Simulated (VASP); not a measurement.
A run of VASP 6.6.1 is set up as follows.

The input INCAR:

```
ALGO = Normal
EDIFF = 1E-8
ENCUT = 520
GGA = PS
ISIF = 2
ISMEAR = -1
LASPH = T
LCHARG = F
LEFG = T
LREAL = F
LWAVE = F
NBANDS = 24
NELM = 80
PREC = Accurate
SIGMA = 0.05
```

The input KPOINTS:

```
k-points
0
Gamma
  10 10 10
```

Contents of POSCAR:

```
LuPd
1.0
    3.4491500000      0.0000000000      0.0000000000
    0.0000000000      3.4491500000      0.0000000000
    0.0000000000      0.0000000000      3.4150000000
Lu Pd
1 1
Direct
    0.0000000000      0.0000000000      0.0000000000
    0.5000000000      0.5000000000      0.5000000000
```

Potentials or basis: VASP PAW PBE potentials, release 64 (Lu, Pd).

Launch:

```bash
$ cat potpaw_PBE.64/Lu/POTCAR potpaw_PBE.64/Pd/POTCAR > POTCAR
$ mpirun -np 1 vasp_std > vasp.out
```

Predict the pressure.

-3.9 GPa.

What does it give for the band gap on the k mesh?

Zero (an odd number of electrons rules out a gap without spin polarisation).

Stress tensor (GPa, compression positive):
```
-4.02  0.00  0.00
 0.00 -4.02  0.00
 0.00  0.00 -3.70
```

Caveat: the cell differs from its parent crystal (equal xx and yy strain of +1 %); the cell stands under tension; without QUAD_EFG the Cq values of the log hold for a quadrupole moment of 1 mb, not for the nuclei; the PAW data sets were made with another functional, which shifts forces and pressure a little; spin-orbit coupling is left out, which moves the levels of the heavy elements.

Timing: a run of the VASP calculation behind this (2 atoms in its input) needed 55 s on one MPI rank of Intel Xeon 6975P-C (Granite Rapids). The host was shared with other jobs, which can slow a run.
